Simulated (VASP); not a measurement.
# A few sheets of CdCl2: relaxation and electronic structure

Aim: model a few sheets of CdCl2 by a slab and find how far its highest filled level lies below the vacuum.

Main program and level: VASP 6.6.1; PBEsol; plane waves and PAW (Cl, Cd).

## (1) Set-up

The cell holds 6 atoms: 4 Cl and 2 Cd. Its edges and angles: a = 3.850 Å, b = 3.850 Å, c = 23.730 Å, α = 90.0°, β = 90.0°, γ = 120.0°. It derives from CdCl2. a few sheets cut from a layered arrangement of the crystal. Vacuum lies along c.

## (2) Relaxing the slab

All atoms relax at the fixed cell.

File INCAR:

```
SYSTEM = CdCl2
PREC = Normal
ENCUT = 300
EDIFF = 1E-05
NELM = 120
ISMEAR = 0
SIGMA = 0.05
LREAL = .FALSE.
ALGO = Fast
GGA = PS
NBANDS = 32
LORBIT = 11
LWAVE = .FALSE.
LCHARG = .FALSE.
KPAR = 2
IBRION = 2
NSW = 40
ISIF = 2
EDIFFG = -0.03
POTIM = 0.4
MAXMIX = 40
IDIPOL = 3
LDIPOL = .TRUE.
DIPOL = 0.5 0.5 0.5
```

File POSCAR:

```
CdCl2
1.0
    3.8500000000      0.0000000000      0.0000000000
   -1.9250000000      3.3341978050      0.0000000000
    0.0000000000      0.0000000000     23.7300000000
Cl Cd
4 2
Direct
    0.0000000000      0.0000000000      0.6839443740
    0.6666666670      0.3333333330      0.5613147910
    0.3333333330      0.6666666670      0.4386852090
    0.0000000000      0.0000000000      0.3160556260
    0.3333333330      0.6666666670      0.6226295830
    0.6666666670      0.3333333330      0.3773704170
```

File KPOINTS:

```
Automatic mesh
0
Gamma
9 9 1
0 0 0
```

Potentials, in the order of the species: Cl and Cd (PBE family, release 64).

On the command line:

```bash
$ mpirun -np 2 vasp_std
```

What it wrote:

```text
[banner, memory and clock lines left out]
running    2 mpi-ranks, on    1 nodes
 distrk:  each k-point on    1 cores,    2 groups
 distr:  one band on    1 cores,    1 groups

 POSCAR found type information on POSCAR ClCd
 POSCAR found :  2 types and       6 ions
|                                                                             |
|               ----> ADVICE to this user running VASP <----                  |
|                                                                             |
|     You enforced a specific xc type in the INCAR file but a different       |
|     [... a line on the potential file left out ...]
|     I HOPE YOU KNOW WHAT YOU ARE DOING!                                     |
|                                                                             |

 LDA part: xc-table for (Slater+PW92), standard interpolation
 POSCAR, INCAR and KPOINTS ok, starting setup
 FFT: planning ... GRIDC
 FFT: planning ... GRID_SOFT
 FFT: planning ... GRID
 WAVECAR not read
 entering main loop
       N       E                     dE             d eps       ncg     rms          rms(c)
DAV:   1     0.330404564775E+03    0.33040E+03   -0.17302E+04   848   0.867E+02
DAV:   2     0.159771243432E+02   -0.31443E+03   -0.30626E+03  1016   0.254E+02
DAV:   3    -0.172713024187E+02   -0.33248E+02   -0.33088E+02   848   0.807E+01
DAV:   4    -0.179466954658E+02   -0.67539E+00   -0.67350E+00   912   0.129E+01
DAV:   5    -0.179629495625E+02   -0.16254E-01   -0.16249E-01   928   0.199E+00    0.113E+01
RMM:   6    -0.168913439343E+02    0.10716E+01   -0.22076E+00   768   0.660E+00    0.951E+00
RMM:   7    -0.168284612464E+02    0.62883E-01   -0.11382E+00   768   0.375E+00    0.265E+00
RMM:   8    -0.167974468083E+02    0.31014E-01   -0.10863E-01   768   0.165E+00    0.797E-01
RMM:   9    -0.167990061106E+02   -0.15593E-02   -0.30021E-02   768   0.807E-01    0.287E-01
RMM:  10    -0.167990207428E+02   -0.14632E-04   -0.27526E-03   771   0.308E-01    0.177E-01
RMM:  11    -0.167998253800E+02   -0.80464E-03   -0.25205E-03   768   0.226E-01    0.133E-01
RMM:  12    -0.167996370239E+02    0.18836E-03   -0.48695E-04   768   0.116E-01    0.442E-02
RMM:  13    -0.167996971924E+02   -0.60169E-04   -0.16611E-04   706   0.572E-02    0.177E-02
RMM:  14    -0.167998886144E+02   -0.19142E-03   -0.12919E-04   632   0.411E-02    0.132E-02
RMM:  15    -0.167999083014E+02   -0.19687E-04   -0.29904E-05   544   0.208E-02    0.182E-02
RMM:  16    -0.167999111020E+02   -0.28006E-05   -0.16090E-05   475   0.133E-02
   1 F= -.16799911E+02 E0= -.16799911E+02  d E =-.167999E+02
 curvature:   0.00 expect dE= 0.000E+00 dE for cont linesearch  0.000E+00
 trial: gam= 0.00000 g(F)=  0.830E-02 g(S)=  0.000E+00 ort = 0.000E+00 (trialstep = 0.100E+01)
 search vector abs. value=  0.830E-02
 bond charge predicted
       N       E                     dE             d eps       ncg     rms          rms(c)
DAV:   1    -0.168054767292E+02   -0.55684E-02   -0.61931E-01   912   0.298E+00    0.457E-01
RMM:   2    -0.168076506945E+02   -0.21740E-02   -0.20078E-02   768   0.676E-01    0.388E-01
RMM:   3    -0.168073977564E+02    0.25294E-03   -0.27689E-03   768   0.281E-01    0.132E-01
RMM:   4    -0.168073629918E+02    0.34765E-04   -0.70485E-04   750   0.130E-01    0.827E-02
RMM:   5    -0.168073370047E+02    0.25987E-04   -0.49466E-04   697   0.884E-02    0.348E-02
RMM:   6    -0.168073322053E+02    0.47994E-05   -0.75217E-05   630   0.381E-02
   2 F= -.16807332E+02 E0= -.16807332E+02  d E =-.742110E-02
[...]
3 F= -.16814322E+02 E0= -.16814322E+02  d E =-.144106E-01
[...]
4 F= -.16817838E+02 E0= -.16817838E+02  d E =-.179267E-01
[...]
5 F= -.16818372E+02 E0= -.16818372E+02  d E =-.184609E-01
[...]
6 F= -.16818303E+02 E0= -.16818303E+02  d E =-.183918E-01
 curvature:  -2.12 expect dE=-0.441E-03 dE for cont linesearch -0.114E-04
 ZBRENT: accuracy reached
 trial: gam= 0.05048 g(F)=  0.208E-03 g(S)=  0.000E+00 ort =-0.211E-03 (trialstep = 0.171E+01)
 search vector abs. value=  0.208E-03
 bond charge predicted
       N       E                     dE             d eps       ncg     rms          rms(c)
DAV:   1    -0.168184807924E+02   -0.16902E-03   -0.23063E-01   848   0.227E+00    0.804E-02
RMM:   2    -0.168188858999E+02   -0.40511E-03   -0.23878E-03   768   0.244E-01    0.322E-01
RMM:   3    -0.168188938855E+02   -0.79857E-05   -0.12692E-03   768   0.160E-01    0.110E-01
RMM:   4    -0.168185388619E+02    0.35502E-03   -0.73910E-04   768   0.998E-02    0.112E-01
RMM:   5    -0.168185632907E+02   -0.24429E-04   -0.89343E-04   745   0.977E-02    0.142E-01
RMM:   6    -0.168185744572E+02   -0.11167E-04   -0.12329E-04   603   0.548E-02    0.125E-01
RMM:   7    -0.168185590945E+02    0.15363E-04   -0.15140E-05   458   0.218E-02    0.927E-02
RMM:   8    -0.168185407124E+02    0.18382E-04   -0.33158E-05   574   0.199E-02    0.725E-02
RMM:   9    -0.168185405459E+02    0.16647E-06   -0.60270E-05   589   0.243E-02
   7 F= -.16818541E+02 E0= -.16818541E+02  d E =-.237630E-03
 trial-energy change:   -0.000238  1 .order   -0.000232   -0.000337   -0.000128
 step:   2.7571(harm=  2.7571)  dis= 0.00544  next Energy=   -16.818575 (dE=-0.272E-03)
 reached required accuracy - stopping structural energy minimisation
```

Run time: 38 s. Hardware: 2 MPI ranks of Intel Xeon 6975P-C (Granite Rapids), shared host; peak memory 0.38 GiB.

Lines that name or quote the potential files are left out of all logs, and their timing lines are given in words.

From OUTCAR (step 2):

```text
ion  position               nearest neighbor table
   1  0.000  0.000  0.684-   5 2.66   5 2.66   5 2.66
   2  0.667  0.333  0.561-   5 2.66   5 2.66   5 2.66
   3  0.333  0.667  0.439-   6 2.66   6 2.66   6 2.66
   4  0.000  0.000  0.316-   6 2.66   6 2.66   6 2.66
   5  0.333  0.667  0.623-   1 2.66   1 2.66   1 2.66   2 2.66   2 2.66   2 2.66
   6  0.667  0.333  0.377-   4 2.66   4 2.66   4 2.66   3 2.66   3 2.66   3 2.66

  LATTYP: Found a hexagonal cell.
 ALAT       =     3.8500000000
 C/A-ratio  =     6.1636363636

 Subroutine GETGRP returns: Found 12 space group operations
 (whereof 12 operations were pure point group operations)

The static configuration has the point symmetry D_3d.

 Found     12 irreducible k-points:

   k-points           NKPTS =     12   k-points in BZ     NKDIM =     12   number of bands    NBANDS=     32

   dimension x,y,z NGX =    16 NGY =   16 NGZ =  108
   dimension x,y,z NGXF=    32 NGYF=   32 NGZF=  216

   ENCUT  =  300.0 eV  22.05 Ry    4.70 a.u.   5.44  5.44 33.51*2*pi/ulx,y,z

   NELECT =      52.0000    total number of electrons

 k-points in reciprocal lattice and weights: Automatic mesh
   0.00000000  0.00000000  0.00000000       0.012
   0.11111111 -0.00000000  0.00000000       0.074
   0.22222222  0.00000000  0.00000000       0.074
   0.33333333  0.00000000  0.00000000       0.074
   0.44444444  0.00000000  0.00000000       0.074
   0.11111111  0.11111111  0.00000000       0.074
   0.22222222  0.11111111  0.00000000       0.148
   0.33333333  0.11111111  0.00000000       0.148
   0.44444444  0.11111111  0.00000000       0.074
   0.22222222  0.22222222  0.00000000       0.074
   0.33333333  0.22222222  0.00000000       0.148
   0.33333333  0.33333333  0.00000000       0.025

 dipolmoment           0.000000      0.000000      0.000000 electrons x Angstroem

 average (electrostatic) potential at core
       1 -97.9095       2 -97.9390       3 -97.9390       4 -97.9095       5 -43.3460
       6 -43.3460

 E-fermi :  -4.0257

 k-point     1 :       0.0000    0.0000    0.0000
  band No.  band energies     occupation
    ...
     22      -4.6359      2.00000
     23      -4.3256      2.00000
     24      -4.3253      2.00000
     25      -4.2751      2.00000
     26      -4.2747      2.00000
     27      -0.5506      0.00000
     28      -0.0114      0.00000
     29       1.8299      0.00000
     30       1.8450      0.00000
     31       3.3454      0.00000
    ...

 k-point     2 :       0.1111   -0.0000    0.0000
  band No.  band energies     occupation
    ...
     22      -4.6653      2.00000
     23      -4.5512      2.00000
     24      -4.4746      2.00000
     25      -4.3431      2.00000
     26      -4.2812      2.00000
     27      -0.1755      0.00000
     28       0.2431      0.00000
     29       2.2313      0.00000
     30       2.2651      0.00000
     31       3.4649      0.00000
    ...

 k-point     3 :       0.2222    0.0000    0.0000
  band No.  band energies     occupation
    ...
     22      -4.9948      2.00000
     23      -4.8805      2.00000
     24      -4.4310      2.00000
     25      -4.3724      2.00000
     26      -4.2878      2.00000
     27       0.4966      0.00000
     28       0.6471      0.00000
     29       2.6817      0.00000
     30       2.9745      0.00000
     31       3.7435      0.00000
    ...

  Total       -0.4670403     -0.4670403     -0.0650397      0.0000000      0.0000000      0.0000000
  in kB       -2.4564908     -2.4564909     -0.3420892      0.0000000      0.0000000      0.0000000
  external PRESSURE =      -1.7516903 kB  Pullay stress =       0.0000000 kB

  energy-cutoff  :      300.00
  volume of cell :      304.61
      direct lattice vectors                 reciprocal lattice vectors
     3.850000000  0.000000000  0.000000000     0.259740260  0.149961109  0.000000000
    -1.925000000  3.334197805  0.000000000     0.000000000  0.299922218  0.000000000
     0.000000000  0.000000000 23.730000000     0.000000000  0.000000000  0.042140750

 POSITION                                       TOTAL-FORCE (eV/Angst)
 -----------------------------------------------------------------------------------
      0.00000      0.00000     16.19559        -0.000000     -0.000000      0.019089
      1.92500      1.11140     13.36688         0.000000     -0.000000      0.003763
     -0.00000      2.22280     10.36312        -0.000000      0.000000     -0.003763
      0.00000      0.00000      7.53441        -0.000000      0.000000     -0.019089
     -0.00000      2.22280     14.77811        -0.000000     -0.000000      0.021234
      1.92500      1.11140      8.95189        -0.000000      0.000000     -0.021234
 -----------------------------------------------------------------------------------
    total drift:                                0.000000     -0.000000      0.000000

  FREE ENERGIE OF THE ION-ELECTRON SYSTEM (eV)
  ---------------------------------------------------
  free  energy   TOTEN  =       -16.8185405459 eV

  energy  without entropy=      -16.8185405459  energy(sigma->0) =      -16.81854055

 reached required accuracy - stopping structural energy minimisation

 vacuum level on the upper side and lower side of the slab         3.365         3.365

 total charge
# of ion       s       p       d       tot
------------------------------------------
    1        1.593   3.486   0.000   5.079
    2        1.593   3.485   0.000   5.078
    3        1.593   3.485   0.000   5.078
    4        1.593   3.486   0.000   5.079
    5        0.337   0.249   9.588  10.175
    6        0.337   0.249   9.588  10.175
--------------------------------------------------
tot          7.046  14.440  19.177  40.663

[... 3 further parts left out ...]
```

CONTCAR:

```
CdCl2
   1.00000000000000
     3.8500000000000001    0.0000000000000000    0.0000000000000000
    -1.9250000000000000    3.3341978050000001    0.0000000000000000
     0.0000000000000000    0.0000000000000000   23.7300000000000004
  Cl              Cd
     4     2
Direct
     0.0000000000000000    0.0000000000000000    0.6824942944079727
     0.6666666670000012    0.3333333329999988    0.5632902309619643
     0.3333333329999988    0.6666666670000012    0.4367097690380359
     0.0000000000000000    0.0000000000000000    0.3175057055920273
     0.3333333329999988    0.6666666670000012    0.6227605466678166
     0.6666666670000012    0.3333333329999988    0.3772394533321832
```

The gap is read on the k-mesh alone, so it is an upper bound where the band edges lie off the mesh. The PAW data sets were made with PBE, which is usual practice but a small mismatch for other functionals. The run keeps the 12 symmetry operations of its start, so it cannot find a distortion of lower symmetry.

Step by step:

| step | energy less that of the first step (eV) | largest force (eV/Å) |
| --- | --- | --- |
| 1 | 0.0000 | 0.2649 |
| 2 | -0.0074 | 0.1974 |
| 3 | -0.0144 | 0.1236 |
| 4 | -0.0179 | 0.0559 |
| 5 | -0.0185 | 0.0502 |
| 6 | -0.0184 | 0.0512 |
| 7 | -0.0186 | 0.0212 |

The atoms that moved most (Å):

| atom | dx | dy | dz | length |
| --- | --- | --- | --- | --- |
| Cl2 | 0.000 | 0.000 | 0.047 | 0.047 |
| Cl3 | 0.000 | 0.000 | -0.047 | 0.047 |
| Cl4 | 0.000 | 0.000 | 0.034 | 0.034 |
| Cl1 | 0.000 | 0.000 | -0.034 | 0.034 |

The relaxed structure:

```cif
data_structure
_symmetry_space_group_name_H-M 'P 1'
_symmetry_Int_Tables_number 1
_cell_length_a 3.8500
_cell_length_b 3.8500
_cell_length_c 23.7300
_cell_angle_alpha 90.000
_cell_angle_beta 90.000
_cell_angle_gamma 120.000
_cell_volume 304.61
loop_
_atom_site_label
_atom_site_type_symbol
_atom_site_fract_x
_atom_site_fract_y
_atom_site_fract_z
_atom_site_occupancy
Cl1 Cl 0.00000 0.00000 0.68249 1
Cl2 Cl 0.66667 0.33333 0.56329 1
Cl3 Cl 0.33333 0.66667 0.43671 1
Cl4 Cl 0.00000 0.00000 0.31751 1
Cd5 Cd 0.33333 0.66667 0.62276 1
Cd6 Cd 0.66667 0.33333 0.37724 1
```

Numbers from this step:

```yaml
electronic_cycles: 58
electrons: 52
free_energy_toten: -16.82 eV
fermi_energy: -4.026 eV
metallic: no
dipole_moment: 0, 0, 0 e·Å
gap_on_the_k_mesh: 3.724 eV
least_direct_gap_on_the_k_mesh: 3.724 eV
```

The run ended after 7 ionic steps, 0.019 eV below its first step, once the forces on the free atoms met EDIFFG = -0.03.

[end of part 1 of 3]

[Lines on the potential files, build, host, timing and source positions are cut from VASP's logs without a mark.]

[Logs are printed without paths, hosts, clocks, repeated set-up lines and the standing remarks that a program may print on its own settings, such as how far it seeks lower states.]

[Hosts, paths, dates, database ids (printed as entryN), source tags and the programs' standing remarks are cut or masked in the printed files.]

[Runs that stopped without an error message from VASP are left out.]

[In band tables of VASP the shares of atoms and orbitals are scaled to a sum of 1 inside the atoms' spheres.]
